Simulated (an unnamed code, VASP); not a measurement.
# RbAu: VASP beside the unnamed code, part 2 of 2

Aim: how closely do two programs agree when they are given the same cell, functional and k mesh?  The cell comes out of the VASP series on this material, whose earlier steps may have relaxed, scaled or displaced it; both programs get it as it stands.

VASP 6.6.1 and the unnamed code.

So far. Step 4 (Comparison): The walks stopped with -0.04 GPa left in the unnamed code and 0.01 GPa in VASP; each walk ends within a tolerance, so the volume difference is uncertain by about these residues over the bulk modulus, most in soft cells.

### Step 5. The unnamed code: relaxation of cell and atoms, PBEsol with D3(BJ)

Level of this step: the unnamed code beside VASP: Kohn-Sham DFT, plane waves, PBEsol with D3(BJ) (unnamed code).

The relaxed volume is the usual yardstick between codes: its relative difference is about their pressure difference at one cell divided by the bulk modulus. The cell compared in this pair holds 59.01 Å³, against 74.20 Å³ for the pair before.

The cell comes out of the VASP series on this material, whose earlier steps may have relaxed, scaled or displaced it; both programs get it as it stands.

The input, input.yaml:

```yaml
crystal:
  lattice:
    - [3.893139312, 0.0, 0.0]
    - [0.0, 3.893139312, 0.0]
    - [0.0, 0.0, 3.893139312]
  atoms:
    - { symbol: Au, position: [0.0, 0.0, 0.0] }
    - { symbol: Rb, position: [0.5, 0.5, 0.5] }
hamiltonian:
  xc: pbesol
  pseudopotentials: { kind: paw }
  dispersion: d3bj
kpoints:
  mp_grid: { grid: [12, 12, 12] }
scf:
  occupations: { method: methfessel_paxton, width: 0.15 }
relax:
  f_tol: 0.01
  max_steps: 60
  cell: { stress_tol: 0.05 }
output:
  forces: true
  stress: true
```

Launch:

```console
dft run input.yaml --threads 4 --pin off --max-ram 9216MiB --backend cpu --events-out ev --progress --plain --runs-dir out
```

Numbers of over 12 decimals in the logs are rounded to 6 here.

The program printed:

```text
[...]
Crystal: 2 atoms, lattice volume = 59.006 Å³
Basis set: ecut = 420 eV, 1189 PW (Γ), exchange–correlation on 54×54×54 points (8 copies of the dense FFT grid, shifted against one another)
Bands: 18, of which v1, the nominal top of the filled ones, is band 14 counted from 1 (13 counted from 0)
Symmetry: 48 space group operations
[...]
k-points: 84 of 1728
[...]
-0.029313       0.000000       0.000000
        0.000000      -0.029313      -0.000000
        0.000000      -0.000000      -0.029313
  P = ⅓ Tr σ = -0.0293 GPa (-0.293 kbar)
--- Relaxed structure (2 steps of the walk, 2 accepted, 1 SCFs on fresh bases) ---
[...]
cell:  # Å, volume = 58.9167 Å³
    - [3.891163, 0, 0]
    - [0, 3.891163, 0]
    - [0, 0, 3.891163]
  atoms:
    - { symbol: Au, position: [0, 0, 0] }
    - { symbol: Rb, position: [0.5, 0.5, 0.5] }
[key lines of the parts left out:]
SCF converged after 4 iterations
Free energy (F): -16224.997729 eV
Fermi energy:    8.956143 eV
```

Wall time 2.8 s (4 threads of Arm Neoverse V2, shared host); peak memory 0.4 GiB.

### Step 6. VASP: relaxation of cell and atoms, PBEsol with D3(BJ)

The same cell, functional, mesh and smearing now go to VASP, with its own data sets and cutoff.

The input, INCAR:

```
SYSTEM = RbAu
PREC = Accurate
ENCUT = 450
EDIFF = 1E-06
NELM = 100
ISMEAR = 1
SIGMA = 0.15
LREAL = .FALSE.
ALGO = Normal
GGA = PS
IVDW = 12
NBANDS = 16
LASPH = .TRUE.
LORBIT = 11
LWAVE = .FALSE.
LCHARG = .FALSE.
KPAR = 4
IBRION = 2
NSW = 50
ISIF = 3
EDIFFG = -0.006
```

The input, POSCAR:

```
RbAu
1.0
    3.8931393120      0.0000000000      0.0000000000
    0.0000000000      3.8931393120      0.0000000000
    0.0000000000      0.0000000000      3.8931393120
Au Rb
1 1
Direct
    0.0000000000      0.0000000000      0.0000000000
    0.5000000000      0.5000000000      0.5000000000
```

The input, KPOINTS:

```
Automatic mesh
0
Gamma
12 12 12
0 0 0
```

The projector-augmented-wave data sets are Au and Rb_sv (PBE family, release 64).

Launch:

```console
mpirun -np 4 vasp_std
```

The program printed:

```text
[banner, memory and clock lines left out]
running    4 mpi-ranks, on    1 nodes
[...]
|                                                                             |
|               ----> ADVICE to this user running VASP <----                  |
|                                                                             |
|     You enforced a specific xc type in the INCAR file but a different       |
|     [... a line on the potential file left out ...]
|     I HOPE YOU KNOW WHAT YOU ARE DOING!                                     |
|                                                                             |

 LDA part: xc-table for (Slater+PW92), standard interpolation
 POSCAR, INCAR and KPOINTS ok, starting setup
[...]
entering main loop
       N       E                     dE             d eps       ncg     rms          rms(c)
DAV:   1     0.906205160921E+02    0.90621E+02   -0.88068E+03  2792   0.979E+02
DAV:   2    -0.188667722361E+01   -0.92507E+02   -0.87787E+02  3656   0.210E+02
DAV:   3    -0.520211722803E+01   -0.33154E+01   -0.33067E+01  3888   0.370E+01
DAV:   4    -0.526349174574E+01   -0.61375E-01   -0.61359E-01  3744   0.359E+00
[...]
DAV:  10    -0.511949168971E+01   -0.14275E-04   -0.39266E-05  3632   0.415E-02    0.973E-03
DAV:  11    -0.511949433538E+01   -0.26457E-05   -0.62720E-06  3560   0.177E-02    0.372E-03
DAV:  12    -0.511949458554E+01   -0.25016E-06   -0.63275E-07  2232   0.569E-03
   1 F= -.58597051E+01 E0= -.58597564E+01  d E =-.585971E+01
[...]
reached required accuracy - stopping structural energy minimisation
```

From OUTCAR (step 6):

```text
 Edisp (eV)   -0.74021

  Total       0.00224     0.00224     0.00224     0.00000     0.00000    -0.00000
  in kB       0.06076     0.06076     0.06076     0.00000     0.00000    -0.00000
  external pressure =        0.06 kB  Pullay stress =        0.00 kB

 POSITION                                       TOTAL-FORCE (eV/Angst)
 -----------------------------------------------------------------------------------
      0.00000      0.00000      0.00000         0.000000      0.000000      0.000000
      1.94657      1.94657      1.94657         0.000000      0.000000      0.000000
 -----------------------------------------------------------------------------------
    total drift:                                0.000000      0.000000      0.000000

  FREE ENERGIE OF THE ION-ELECTRON SYSTEM (eV)
  ---------------------------------------------------
  free  energy   TOTEN  =        -5.8597051052 eV

  energy  without entropy=       -5.8598589861  energy(sigma->0) =       -5.85975640

[... 2 parts as in an earlier step ...]

[... 2 further parts left out ...]
[key lines of the parts left out:]
E-fermi :   2.7471
```

Dispersion corrections of this kind ignore metallic screening and tend to overbind metals.

### Step 7. Differences

What differs besides the data sets and the points named for the pairs above, as far as they apply: the unnamed code makes its cores anew for this functional, VASP keeps those of its PBE data sets. Total energies have different zeros and are not compared.

Compared:

| quantity | unnamed code | VASP | difference |
| --- | --- | --- | --- |
| volume (Å³) | 58.92 | 59.01 | -0.15 % |
| edge a after relaxation, in the typed setting (Å) | 3.891 | 3.893 | -0.05 % |

The walks stopped with -0.03 GPa left in the unnamed code and 0.01 GPa in VASP; each walk ends within a tolerance, so the volume difference is uncertain by about these residues over the bulk modulus, most in soft cells.

### Step 8. Results

- difference in volume (relaxation of cell and atoms, PBE): 0.29 %
- difference in volume (relaxation of cell and atoms, PBEsol with D3(BJ)): -0.15 %

In words: The difference in volume is 0.29 % (relaxation of cell and atoms, PBE), within the 1.2 % picked in this series as the mark of a large difference, as far as the stopping tolerances let one tell. Differences of this kind measure data sets and numerical settings, not the functional's error against experiment.

[Lines on the potential files, build, host, timing and source positions are cut from VASP's logs without a mark.]

[Logs are printed without paths, hosts, clocks, repeated set-up lines and the standing remarks that a program may print on its own settings, such as how far it seeks lower states.]

[Hosts, paths, dates, database ids (printed as entryN), source tags and the programs' standing remarks are cut or masked in the printed files.]
